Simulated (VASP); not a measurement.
# ZrSnTe (P4/nmm) in VASP: further runs

Runs on ZrSnTe. Level: r2SCAN. Tasks: single point.

Everything below comes from runs of VASP 6.6.1. Logs are shortened: lines on timing, memory, paths and dates and some standing lists are left out, and cuts for length are marked.

## Step 1: The cell of the first run

Symmetry: P4/nmm, No. 129, tetragonal system. The conventional cell has a = 3.966 Å, b = 3.966 Å, c = 8.521 Å, α = 90.00°, β = 90.00°, γ = 90.00°. Within 4.0 Å of Zr (site symmetry 4mm) lie 5 Te at 2.97 to 3.01 Å and 4 Sn at 3.01 Å and 4 Zr at 3.97 Å. Within 4.0 Å of Sn (site symmetry -4m2) lie 8 Sn at 2.80 to 3.97 Å and 4 Zr at 3.01 Å and 4 Te at 3.81 Å. Within 4.0 Å of Te (site symmetry 4mm) lie 5 Zr at 2.97 to 3.01 Å and 8 Te at 3.46 to 3.97 Å and 4 Sn at 3.81 Å.

## Step 2: Single point, r2SCAN (22.34 Å³/atom)

Contents of POSCAR:

```
ZrSnTe
1.0
    3.9663476853      0.0000000000      0.0000000000
    0.0000000000      3.9663476853      0.0000000000
    0.0000000000      0.0000000000      8.5207956596
Zr Sn Te
2 2 2
Direct
    0.5000000000      0.0000000000      0.2650009254
    0.0000000000      0.5000000000      0.7349990746
    0.0000000000      0.0000000000      0.0000000000
    0.5000000000      0.5000000000      0.0000000000
    0.5000000000      0.0000000000      0.6188132923
    0.0000000000      0.5000000000      0.3811867077
```

Contents of INCAR.step1:

```
SYSTEM = ZrSnTe
ALGO = Normal
EDIFF = 1E-4
ENCUT = 520
GGA = PE
ISMEAR = 0
LASPH = .True.
LCHARG = .False.
LREAL = .False.
LWAVE = .True.
NBANDS = 41
NELM = 80
PREC = Accurate
SIGMA = 0.1
```

Contents of INCAR.step2:

```
SYSTEM = ZrSnTe
ALGO = Normal
EDIFF = 1E-7
ENCUT = 520
ISIF = 2
ISMEAR = 0
ISTART = 1
LASPH = .True.
LCHARG = .False.
LMIXTAU = .True.
LREAL = .False.
LWAVE = .False.
METAGGA = R2SCAN
NBANDS = 41
NELM = 80
PREC = Accurate
SIGMA = 0.1
```

Contents of KPOINTS:

```
k-points
0
Gamma
  10 10 4
  0 0 0
```

Potentials or basis: VASP PAW PBE potentials, release 64 (Zr_sv, Sn_d, Te).

The run is started by

```console
cat potpaw_PBE.64/Zr_sv/POTCAR potpaw_PBE.64/Sn_d/POTCAR potpaw_PBE.64/Te/POTCAR > POTCAR
cp INCAR.step1 INCAR
mpirun -np 1 vasp_std > vasp.out
cp INCAR.step2 INCAR
mpirun -np 1 vasp_std > vasp.out
```

OUTCAR:

```text
SYSTEM = ZrSnTe
   EDIFF = 1E-7
   ENCUT = 520
   ISIF = 2
   ISMEAR = 0
   ISTART = 1
   LASPH = .True.
   LREAL = .False.
   METAGGA = R2SCAN
   NELM = 80
   PREC = Accurate

 ion  position               nearest neighbor table
   1  0.500  0.000  0.265-   6 2.97   6 2.97   6 2.97   6 2.97   4 3.01   3 3.01   3 3.01   4 3.01
                             5 3.01
   2  0.000  0.500  0.735-   5 2.97   5 2.97   5 2.97   5 2.97   4 3.01   4 3.01   3 3.01   3 3.01
                             6 3.01
   3  0.000  0.000  0.000-   4 2.80   4 2.80   4 2.80   4 2.80   2 3.01   1 3.01   1 3.01   2 3.01

   4  0.500  0.500  0.000-   3 2.80   3 2.80   3 2.80   3 2.80   2 3.01   2 3.01   1 3.01   1 3.01

   5  0.500  0.000  0.619-   2 2.97   2 2.97   2 2.97   2 2.97   1 3.01   6 3.46   6 3.46   6 3.46
                             6 3.46
   6  0.000  0.500  0.381-   1 2.97   1 2.97   1 2.97   1 2.97   2 3.01   5 3.46   5 3.46   5 3.46
                             5 3.46

  LATTYP: Found a simple tetragonal cell.
 ALAT       =     3.9663476853
 C/A-ratio  =     2.1482725005

  Lattice vectors:

 A1 = (   3.9663476853,   0.0000000000,   0.0000000000)
 A2 = (   0.0000000000,   3.9663476853,   0.0000000000)
 A3 = (   0.0000000000,   0.0000000000,   8.5207956596)

Analysis of symmetry for initial positions (statically):
=====================================================================
 Subroutine PRICEL returns:
 Original cell was already a primitive cell.

 Routine SETGRP: Setting up the symmetry group for a
 simple tetragonal supercell.

 Subroutine GETGRP returns: Found 16 space group operations
 (whereof  8 operations were pure point group operations)
 out of a pool of 16 trial point group operations.

The static configuration has the point symmetry D_2d.
 The point group associated with its full space group is D_4h.

Analysis of symmetry for dynamics (positions and initial velocities):
=====================================================================
 Subroutine PRICEL returns:
 Original cell was already a primitive cell.

 Routine SETGRP: Setting up the symmetry group for a
 simple tetragonal supercell.

 Subroutine GETGRP returns: Found 16 space group operations
 (whereof  8 operations were pure point group operations)
 out of a pool of 16 trial point group operations.

The dynamic configuration has the point symmetry D_2d.
 The point group associated with its full space group is D_4h.

 Subroutine INISYM returns: Found 16 space group operations
 (whereof  8 operations are pure point group operations),
 and found     1 'primitive' translations

----------------------------------------------------------------------------------------

                                     Primitive cell

  volume of cell :     134.0484

  direct lattice vectors                    reciprocal lattice vectors
     3.966347685  0.000000000  0.000000000     0.252121115  0.000000000  0.000000000
     0.000000000  3.966347685  0.000000000     0.000000000  0.252121115  0.000000000
     0.000000000  0.000000000  8.520795660     0.000000000  0.000000000  0.117359932

  length of vectors
     3.966347685  3.966347685  8.520795660     0.252121115  0.252121115  0.117359932

  position of ions in fractional coordinates (direct lattice)
     0.500000000  0.000000000  0.265000925
     0.000000000  0.500000000  0.734999075
     0.000000000  0.000000000  0.000000000
     0.500000000  0.500000000  0.000000000
     0.500000000  0.000000000  0.618813292
     0.000000000  0.500000000  0.381186708

  ion indices of the primitive-cell ions
   primitive index   ion index
                 1           1
                 2           2
                 3           3
                 4           4
                 5           5
                 6           6

----------------------------------------------------------------------------------------

 KPOINTS: k-points

Automatic generation of k-mesh.
 Grid dimensions read from file:
 generate k-points for:   10   10    4

 Generating k-lattice:

  Cartesian coordinates                     Fractional coordinates (reciprocal lattice)
     0.025212111  0.000000000  0.000000000     0.100000000  0.000000000  0.000000000
     0.000000000  0.025212111  0.000000000     0.000000000  0.100000000  0.000000000
     0.000000000  0.000000000  0.029339983     0.000000000  0.000000000  0.250000000

  Length of vectors
     0.025212111  0.025212111  0.029339983

  Shift w.r.t. Gamma in fractional coordinates (k-lattice)
     0.000000000  0.000000000  0.000000000

 Subroutine IBZKPT returns following result:
 ===========================================

 Found     63 irreducible k-points:

 Following reciprocal coordinates:
            Coordinates               Weight
  0.000000  0.000000  0.000000      1.000000
  0.100000  0.000000  0.000000      4.000000
  0.200000  0.000000  0.000000      4.000000
  0.300000  0.000000  0.000000      4.000000
  0.400000  0.000000  0.000000      4.000000
  0.500000  0.000000  0.000000      2.000000
[... 16 lines left out ...]
  0.100000  0.000000  0.250000      8.000000
  0.200000  0.000000  0.250000      8.000000
 [... further k-points ...]
   k-points           NKPTS =     63   k-points in BZ     NKDIM =     63   number of bands    NBANDS=     41
   number of dos      NEDOS =    301   number of ions     NIONS =      6
   total plane-waves  NPLWV =  57600
   dimension x,y,z NGX =    30 NGY =   30 NGZ =   64
   dimension x,y,z NGXF=    60 NGYF=   60 NGZF=  128
   ions per type =               2   2   2
   NGX,Y,Z   is equivalent  to a cutoff of  12.57, 12.57, 12.49 a.u.
   NGXF,Y,Z  is equivalent  to a cutoff of  25.15, 25.15, 24.97 a.u.
 SYSTEM =  ZrSnTe
   PREC   = accura    normal or accurate (medium, high low for compatibility)
   ISTART =      1    job   : 0-new  1-cont  2-samecut
   ICHARG =      0    charge: 1-file 2-atom 10-const
   ISPIN  =      1    spin polarized calculation?
   LNONCOLLINEAR =      F non collinear calculations
   LSORBIT =      F    spin-orbit coupling
   LASPH  =      T    aspherical Exc in radial PAW
   ENCUT  =  520.0 eV  38.22 Ry    6.18 a.u.   7.37  7.37 15.84*2*pi/ulx,y,z
   NELM   =     80;   NELMIN=  2; NELMDL=  0     # of ELM steps
   EDIFF  = 0.1E-06   stopping-criterion for ELM
   LREAL  =      F    real-space projection
   EDIFFG = 0.1E-05   stopping-criterion for IOM
   NSW    =      0    number of steps for IOM
   IBRION =     -1    ionic relax: 0-MD 1-quasi-New 2-CG
   NFREE  =      0    steps in history (QN), initial steepest desc. (CG)
   ISIF   =      2    stress and relaxation
   ISYM   =      2    0-nonsym 1-usesym 2-fastsym
   POTIM  = 0.5000    time-step for ionic-motion
   TEBEG  =    0.0;   TEEND  =   0.0 temperature during run
   PSTRESS=    0.0 pullay stress
   NELECT =      64.0000    total number of electrons
   NUPDOWN=      -1.0000    fix difference up-down
   EMIN   =  10.00;   EMAX   =-10.00  energy-range for DOS
   EFERMI =   0.00;   METHOD = LEGACY
   ISMEAR =     0;   SIGMA  =   0.10  broadening in eV -4-tet -1-fermi 0-gaus
   EFERMI_NEDOS =   21; number of points for ismear=-14 and -15
   IALGO  =     38    algorithm
   IMIX   =      4    mixing-type and parameters
     AMIX     =   0.40;   BMIX     =  1.00
     AMIX_MAG =   1.60;   BMIX_MAG =  1.00
  volume/ion in A,a.u.               =      22.34       150.77
  Fermi-wavevector in a.u.,A,eV,Ry     =   1.279521  2.417945 22.275122  1.637175
  Thomas-Fermi vector in A             =   2.412002
   LORBIT       =      0    0 simple, 1 ext, 2 COOP (PROOUT), +10 PAW based schemes
   METAGGA = R2SCAN    functional components
   LHFCALC =     F    Hartree Fock is set to
   AEXX    =    0.0000 exact exchange contribution
   IVDW    =     0    specifies the selected vdW correction
   LEPSILON=     F    determine dielectric tensor
   LRPA    =     F    only Hartree local field effects (RPA)
 non-spin polarized calculation
 Gauss-broadening in eV      SIGMA  =   0.10
  energy-cutoff  :      520.00
  volume of cell :      134.05
 maximum number of plane-waves:      3648
 NGX is ok and might be reduce to    30
   NGX = 15   NGY = 15   NGZ = 31

 number of electron      64.0000020 magnetization

 Free energy of the ion-electron system (eV)
  ---------------------------------------------------
  ext. energy  EPLUGINS =         0.00000000
  ---------------------------------------------------
  free energy    TOTEN  =      -150.13290441 eV

  energy without entropy =     -150.12785059  energy(sigma->0) =     -150.13037750

 E-fermi :  10.8658     XC(G=0): -11.9404

 val. band max:       10.8408387828   @ k =   0.3000   0.1000   0.0000
 cond. band min:      10.9257112458   @ k =   0.4000   0.0000   0.5000
 fundamental gap:      0.0848724630
 Fermi energy:        10.8657679200

 k-point     1 :       0.0000    0.0000    0.0000
  band No.  band energies     occupation
      1     -40.5272      2.00000
      2     -40.5264      2.00000
      3     -17.9171      2.00000
      4     -17.9171      2.00000
      5     -17.9169      2.00000
      6     -17.9169      2.00000
[... 33 lines left out ...]
     40      14.4700      0.00000
     41      14.4702      0.00000

 k-point     2 :       0.1000    0.0000    0.0000
  band No.  band energies     occupation
      1     -40.5268      2.00000
      2     -40.5261      2.00000
      3     -17.9256      2.00000
      4     -17.9254      2.00000
      5     -17.9160      2.00000
      6     -17.9158      2.00000
[... 33 lines left out ...]
     40      14.2931      0.00000
     41      14.4920      0.00000

 k-point     3 :       0.2000    0.0000    0.0000
  band No.  band energies     occupation
      1     -40.5258      2.00000
      2     -40.5252      2.00000
      3     -17.9476      2.00000
      4     -17.9470      2.00000
      5     -17.9132      2.00000
      6     -17.9130      2.00000
[... 33 lines left out ...]
     40      14.2929      0.00000
     41      14.5022      0.00000

 k-point     4 :       0.3000    0.0000    0.0000
  band No.  band energies     occupation
      1     -40.5246      2.00000
      2     -40.5242      2.00000
      3     -17.9742      2.00000
      4     -17.9736      2.00000
      5     -17.9096      2.00000
      6     -17.9095      2.00000
[... 825 lines left out ...]
     40      14.1811      0.00000
     41      14.1811      0.00000

 k-point    23 :       0.1000    0.0000    0.2500
  band No.  band energies     occupation
      1     -40.5267      2.00000
      2     -40.5261      2.00000
      3     -17.9271      2.00000
      4     -17.9240      2.00000
      5     -17.9176      2.00000
      6     -17.9142      2.00000
[... 33 lines left out ...]
     40      14.1826      0.00000
     41      14.4027      0.00000

 k-point    24 :       0.2000    0.0000    0.2500
  band No.  band energies     occupation
      1     -40.5258      2.00000
      2     -40.5253      2.00000
      3     -17.9486      2.00000
      4     -17.9462      2.00000
      5     -17.9145      2.00000
      6     -17.9116      2.00000
[... 33 lines left out ...]
     40      14.1418      0.00000
     41      14.5705      0.00000

 [... further k-points ...]
[... 5 lines left out ...]
  --------------------------------------------------------------------------------------
  -------------------------------------------------------------------------------------
  Total        8.6475755      8.6475755      8.5904633      0.0000000      0.0000000     -0.0000000
  in kB      103.3577938    103.3577938    102.6751758      0.0000000      0.0000000     -0.0000000
  external PRESSURE =     103.1302545 kB  Pullay stress =       0.0000000 kB

 VOLUME and BASIS-vectors are now :
 -----------------------------------------------------------------------------
  energy-cutoff  :      520.00
  volume of cell :      134.05
      direct lattice vectors                 reciprocal lattice vectors
     3.966347685  0.000000000  0.000000000     0.252121115  0.000000000  0.000000000
     0.000000000  3.966347685  0.000000000     0.000000000  0.252121115  0.000000000
     0.000000000  0.000000000  8.520795660     0.000000000  0.000000000  0.117359932

 POSITION                                       TOTAL-FORCE (eV/Angst)
 -----------------------------------------------------------------------------------
      1.98317      0.00000      2.25802         0.000000     -0.000000      0.003627
      0.00000      1.98317      6.26278        -0.000000      0.000000     -0.003627
      0.00000      0.00000      0.00000        -0.000000     -0.000000      0.000000
      1.98317      1.98317      0.00000        -0.000000      0.000000      0.000000
      1.98317      0.00000      5.27278        -0.000000     -0.000000     -0.013909
      0.00000      1.98317      3.24801        -0.000000     -0.000000      0.013909
 -----------------------------------------------------------------------------------
    total drift:                                0.000000      0.000000     -0.000000

  FREE ENERGIE OF THE ION-ELECTRON SYSTEM (eV)
  ---------------------------------------------------
  free  energy   TOTEN  =      -150.1329044107 eV

  energy  without entropy=     -150.1278505894  energy(sigma->0) =     -150.13037750
```

Wall time 22 min (1 thread of Intel Xeon 8259CL, shared host); peak memory 0.47 GiB.

What came out:

```yaml
Free_energy: -150.1329 eV
Pressure: 10.3 GPa
Largest_force: 0.014 eV/Å
Band_gap_on_the_k_mesh: zero (bands 32 and 33 overlap by 0.13 eV)
```

Forces in eV/Å, atoms in the order of the input:
```
Zr   0.000  0.000  0.004
Zr   0.000  0.000 -0.004
Sn   0.000  0.000  0.000
Sn   0.000  0.000  0.000
Te   0.000  0.000 -0.014
Te   0.000  0.000  0.014
```

Caveat: the cell stands under pressure; the PAW data sets were made with another functional, which shifts forces and pressure a little; spin-orbit coupling is left out, which moves the levels of the heavy elements.

(Continued in part 2 of 2.)

The gap in the log of VASP goes by the Fermi energy; the results here count the filled bands.